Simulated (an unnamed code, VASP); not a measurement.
# GeSe in two plane-wave programs, part 2 of 2

Aim: how closely do two programs agree when they are given the same cell, functional and k mesh? Of the first pair: The structure shown is the start of the unnamed-code relaxation below; VASP solves that cell, so the two are compared at the walk's first step.

VASP 6.6.1 and the unnamed code.

So far. Step 3 (VASP: single point, PBE with D3(BJ), start cell, pair 1): The run ends at a pressure of -1.02 GPa, with forces up to 0.060 eV/Å.

## 6. VASP: single point, PBE with D3(BJ), cell relaxed in part, pair 2

Level of this step: PBE with D3(BJ); plane waves and PAW (Ge_d, Se) (VASP).

The same cell, functional, mesh and smearing now go to VASP, with its own data sets.

File INCAR:

```
SYSTEM = GeSe
PREC = Accurate
ENCUT = 500
EDIFF = 1E-06
NELM = 120
ISMEAR = 0
SIGMA = 0.02
LREAL = .FALSE.
ALGO = Normal
GGA = PE
IVDW = 12
NBANDS = 49
LORBIT = 11
LWAVE = .FALSE.
LCHARG = .FALSE.
ISIF = 2
LASPH = .TRUE.
GGA_COMPAT = .FALSE.
EFERMI = MIDGAP
KPAR = 2
```

File POSCAR:

```
GeSe
1.0
   10.9083384713      0.0000000000      0.0000000000
    0.0000000000      3.8377835154      0.0000000000
    0.0000000000      0.0000000000      4.5188384697
Ge Se
4 4
Direct
    0.1218149608      0.7500000000      0.8806123190
    0.6218149608      0.7500000000      0.6193876810
    0.3781850392      0.2500000000      0.3806123190
    0.8781850392      0.2500000000      0.1193876810
    0.8540215005      0.7500000000      0.5007985335
    0.3540215005      0.7500000000      0.9992014665
    0.6459784995      0.2500000000      0.0007985335
    0.1459784995      0.2500000000      0.4992014665
```

File KPOINTS:

```
Automatic mesh
0
Gamma
4 8 8
0 0 0
```

PAW data sets: Ge_d and Se (PBE family, release 64).

On the command line:

```bash
$ mpirun -np 2 vasp_std
```

Numbers of over 12 decimals in the logs are rounded to 6 here.

The program printed:

```text
[... set-up lines as in an earlier step ...]
 entering main loop
       N       E                     dE             d eps       ncg     rms          rms(c)
DAV:   1     0.893463745938E+03    0.89346E+03   -0.35548E+04  9307   0.336E+03
DAV:   2     0.143321302995E+03   -0.75014E+03   -0.71963E+03  7350   0.941E+02
DAV:   3    -0.206463384209E+02   -0.16397E+03   -0.15641E+03  8470   0.224E+02
DAV:   4    -0.338102459053E+02   -0.13164E+02   -0.12958E+02  8805   0.702E+01
[...]
DAV:  11    -0.338540313387E+02   -0.33455E-04   -0.60378E-05  9674   0.562E-02    0.124E-02
DAV:  12    -0.338540272084E+02    0.41303E-05   -0.12321E-05  7658   0.195E-02    0.332E-03
DAV:  13    -0.338540277074E+02   -0.49901E-06   -0.25157E-06  6317   0.906E-03
   1 F= -.36710187E+02 E0= -.36710187E+02  d E =0.000000E+00
```

Parts of OUTCAR (step 6):

```text
 Edisp (eV)   -2.85616

  Total       0.01776     0.01709    -0.62589     0.00000     0.00000     0.00000
  in kB       0.15043     0.14473    -5.30079     0.00000     0.00000     0.00000
  external pressure =       -1.67 kB  Pullay stress =        0.00 kB

 POSITION                                       TOTAL-FORCE (eV/Angst)
 -----------------------------------------------------------------------------------
      1.32880      2.87834      3.97934        -0.014057      0.000000      0.012689
      6.78297      2.87834      2.79891        -0.014057      0.000000     -0.012689
      4.12537      0.95945      1.71993         0.014057     -0.000000      0.012689
      9.57954      0.95945      0.53949         0.014057     -0.000000     -0.012689
      9.31596      2.87834      2.26303         0.007340     -0.000000      0.011551
      3.86179      2.87834      4.51523         0.007340     -0.000000     -0.011551
      7.04655      0.95945      0.00361        -0.007340     -0.000000      0.011551
      1.59238      0.95945      2.25581        -0.007340     -0.000000     -0.011551
 -----------------------------------------------------------------------------------
    total drift:                               -0.000000     -0.000000      0.000000

  FREE ENERGIE OF THE ION-ELECTRON SYSTEM (eV)
  ---------------------------------------------------
  free  energy   TOTEN  =       -36.7101869863 eV

  energy  without entropy=      -36.7101869863  energy(sigma->0) =      -36.71018699

[... 1 part as in an earlier step ...]

[... 2 further parts left out ...]
[key lines of the parts left out:]
E-fermi :   4.4449
```

The run ends at a pressure of -0.17 GPa, with forces up to 0.019 eV/Å.

## 7. Differences

What differs besides the data sets and the points named for the pairs above, as far as they apply: the data sets hold 120 valence electrons in the unnamed code (on its PAW soft_1 files) and 80 in VASP; the cutoff is 420 eV in the unnamed code and 500 eV in VASP; the unnamed code's pressure holds a Pulay correction, VASP's none. Total energies have different zeros and are not compared.

The two programs side by side:

```csv
quantity,unnamed code,VASP,difference
pressure (GPa),-0.18,-0.17,-0.02
gap on the k mesh (eV),0.914,0.907,+0.007
```

The largest component of a force difference here is 14 meV/Å. A gap on the mesh is an upper bound, since the band edges may lie between its points.

## 8. The unnamed code: relaxation, PBE with D3(BJ)

This run makes the geometry at which the two programs are then compared. The cell compared in this pair holds 190.36 Å³, against 189.18 Å³ for the pair before.

The structure compared here is the end of the unnamed-code relaxation.

File input.yaml:

```yaml
crystal:
  lattice:
    - [10.8831871304, 0.0, 0.0]
    - [0.0, 3.8208155383, 0.0]
    - [0.0, 0.0, 4.6074431455]
  atoms:
    - { symbol: Ge, position: [0.1212054853, 0.75, 0.8780176818] }
    - { symbol: Ge, position: [0.6212054853, 0.75, 0.6219823182] }
    - { symbol: Ge, position: [0.3787945147, 0.25, 0.3780176818] }
    - { symbol: Ge, position: [0.8787945147, 0.25, 0.1219823182] }
    - { symbol: Se, position: [0.8537574891, 0.75, 0.5001472897] }
    - { symbol: Se, position: [0.3537574891, 0.75, -0.0001472897] }
    - { symbol: Se, position: [0.6462425109, 0.25, 1.0001472897] }
    - { symbol: Se, position: [0.1462425109, 0.25, 0.4998527103] }
kpoints:
  mp_grid: { grid: [4, 8, 8] }
hamiltonian:
  xc: pbe
  dispersion: d3bj
  pseudopotentials: { kind: paw, paw: { folder: soft_1 } }
scf:
  occupations: { method: gaussian, width: 0.02 }
output:
  forces: true
  stress: true
  eigenvalues: true
relax:
  adjacent_minimum: "off"
  f_tol: 0.001
  max_steps: 60
  cell: { stress_tol: 0.01, fix: [c, angles] }
```

On the command line:

```bash
$ dft run input.yaml --threads 8 --pin off --max-ram 16384MiB --backend cpu --events-out ev --progress --plain --runs-dir out
```

The program printed:

```text
[...]
Crystal: 8 atoms, lattice volume = 191.590 Å³
Basis set: ecut = 420 eV, 3743 PW (Γ), exchange–correlation on 150×54×64 points (8 copies of the dense FFT grid, shifted against one another)
Bands: 72, of which v1, the nominal top of the filled ones, is band 60 counted from 1 (59 counted from 0)
Symmetry: 8 space group operations
[...]
k-points: 75 of 256
[...]
- [0, 0, 4.6074431455]
  atoms:
    - { symbol: Ge, position: [0.120604, 0.75, 0.875393] }
    - { symbol: Ge, position: [0.620604, 0.75, 0.624607] }
    - { symbol: Ge, position: [0.379396, 0.25, 0.375393] }
    - { symbol: Ge, position: [0.879396, 0.25, 0.124607] }
    - { symbol: Se, position: [0.853464, 0.75, 0.499583] }
    - { symbol: Se, position: [0.353464, 0.75, 0.000417143] }
    - { symbol: Se, position: [0.646536, 0.25, 0.999583] }
    - { symbol: Se, position: [0.146536, 0.25, 0.500417] }
[key lines of the parts left out:]
SCF converged after 6 iterations
Free energy (F): -39060.951703 eV
Fermi energy:    8.287270 eV
P = ⅓ Tr σ = -0.3399 GPa (-3.399 kbar)
```

Elapsed: 2.4 min, on 8 threads of Arm Neoverse N1, shared host; peak memory 1.4 GiB.

## 9. VASP: single point, PBE with D3(BJ), cell relaxed in part, pair 3

The same cell, functional, mesh and smearing now go to VASP, with its own data sets.

INCAR is that of step 6.

File POSCAR:

```
GeSe
1.0
   10.8588989862      0.0000000000      0.0000000000
    0.0000000000      3.8048107059      0.0000000000
    0.0000000000      0.0000000000      4.6074431455
Ge Se
4 4
Direct
    0.1206036294      0.7500000000      0.8753930584
    0.6206036294      0.7500000000      0.6246069416
    0.3793963706      0.2500000000      0.3753930584
    0.8793963706      0.2500000000      0.1246069416
    0.8534635282      0.7500000000      0.4995828565
    0.3534635282      0.7500000000      0.0004171435
    0.6465364718      0.2500000000      0.9995828565
    0.1465364718      0.2500000000      0.5004171435
```

KPOINTS is that of step 6.

On the command line:

```bash
$ mpirun -np 2 vasp_std
```

The program printed:

```text
[... set-up lines as in an earlier step ...]
 entering main loop
       N       E                     dE             d eps       ncg     rms          rms(c)
DAV:   1     0.894085656413E+03    0.89409E+03   -0.35572E+04  9360   0.335E+03
DAV:   2     0.143039245197E+03   -0.75105E+03   -0.72082E+03  7350   0.938E+02
DAV:   3    -0.203039807423E+02   -0.16334E+03   -0.15561E+03  8515   0.224E+02
DAV:   4    -0.337795038604E+02   -0.13476E+02   -0.13258E+02  8798   0.706E+01
[...]
DAV:  11    -0.338480679092E+02   -0.34283E-04   -0.59838E-05  9345   0.547E-02    0.128E-02
DAV:  12    -0.338480640094E+02    0.38998E-05   -0.13124E-05  7559   0.197E-02    0.357E-03
DAV:  13    -0.338480646100E+02   -0.60058E-06   -0.26041E-06  6373   0.952E-03
   1 F= -.36692010E+02 E0= -.36692010E+02  d E =0.000000E+00
```

From OUTCAR (step 9):

```text
 Edisp (eV)   -2.84395

  Total       0.02392     0.01996    -1.18377     0.00000     0.00000     0.00000
  in kB       0.20129     0.16800    -9.96323     0.00000     0.00000     0.00000
  external pressure =       -3.20 kB  Pullay stress =        0.00 kB

 POSITION                                       TOTAL-FORCE (eV/Angst)
 -----------------------------------------------------------------------------------
      1.30962      2.85361      4.03332        -0.013581      0.000000      0.012958
      6.73907      2.85361      2.87784        -0.013581      0.000000     -0.012958
      4.11983      0.95120      1.72960         0.013581     -0.000000      0.012958
      9.54928      0.95120      0.57412         0.013581      0.000000     -0.012958
      9.26767      2.85361      2.30180         0.006429     -0.000000      0.011652
      3.83822      2.85361      0.00192         0.006429      0.000000     -0.011652
      7.02067      0.95120      4.60552        -0.006429     -0.000000      0.011652
      1.59122      0.95120      2.30564        -0.006429      0.000000     -0.011652
 -----------------------------------------------------------------------------------
    total drift:                               -0.000000     -0.000000     -0.000000

  FREE ENERGIE OF THE ION-ELECTRON SYSTEM (eV)
  ---------------------------------------------------
  free  energy   TOTEN  =       -36.6920103709 eV

  energy  without entropy=      -36.6920103709  energy(sigma->0) =      -36.69201037

[... 1 part as in an earlier step ...]

[... 2 further parts left out ...]
[key lines of the parts left out:]
E-fermi :   4.3905
```

The run ends at a pressure of -0.32 GPa, with forces up to 0.019 eV/Å.

## 10. Comparison

What differs besides the data sets and the points named for the pairs above, as far as they apply: the data sets hold 120 valence electrons in the unnamed code (on its PAW soft_1 files) and 80 in VASP. Total energies have different zeros and are not compared.

Both answers:

```csv
quantity,unnamed code,VASP,difference
pressure (GPa),-0.34,-0.32,-0.02
gap on the k mesh (eV),0.886,0.876,+0.009
```

The largest component of a force difference here is 14 meV/Å. A gap on the mesh is an upper bound, since the band edges may lie between its points.

## 11. What came out

| Quantity | Value |
| --- | --- |
| r.m.s. force difference (single point, PBE with D3(BJ), start cell, pair 1) | 8.9 meV/Å |
| difference in gap on the k mesh (single point, PBE with D3(BJ), cell relaxed in part, pair 2) | 0.0071 eV |
| r.m.s. force difference (single point, PBE with D3(BJ), cell relaxed in part, pair 2) | 9.6 meV/Å |
| difference in gap on the k mesh (single point, PBE with D3(BJ), cell relaxed in part, pair 3) | 0.0093 eV |
| r.m.s. force difference (single point, PBE with D3(BJ), cell relaxed in part, pair 3) | 9.4 meV/Å |

What this shows: The r.m.s. force difference is 9.6 meV/Å (single point, PBE with D3(BJ), cell relaxed in part, pair 2), within the 12 meV/Å picked in this series as the mark of a large difference. The data sets hold unlike numbers of valence electrons (120 in the unnamed code and 80 in VASP), so part of the differences may come from the potentials. 1 further pair of this series is not shown here. How closely two codes agree says nothing of how well the functional describes the real material.

[Lines on the potential files, build, host, timing and source positions are cut from VASP's logs without a mark.]

[Logs are printed without paths, hosts, clocks, repeated set-up lines and the standing remarks that a program may print on its own settings, such as how far it seeks lower states.]

[Hosts, paths, dates, database ids (printed as entryN), source tags and the programs' standing remarks are cut or masked in the printed files.]

[VASP runs that did not converge can be left out without a line of their own.]
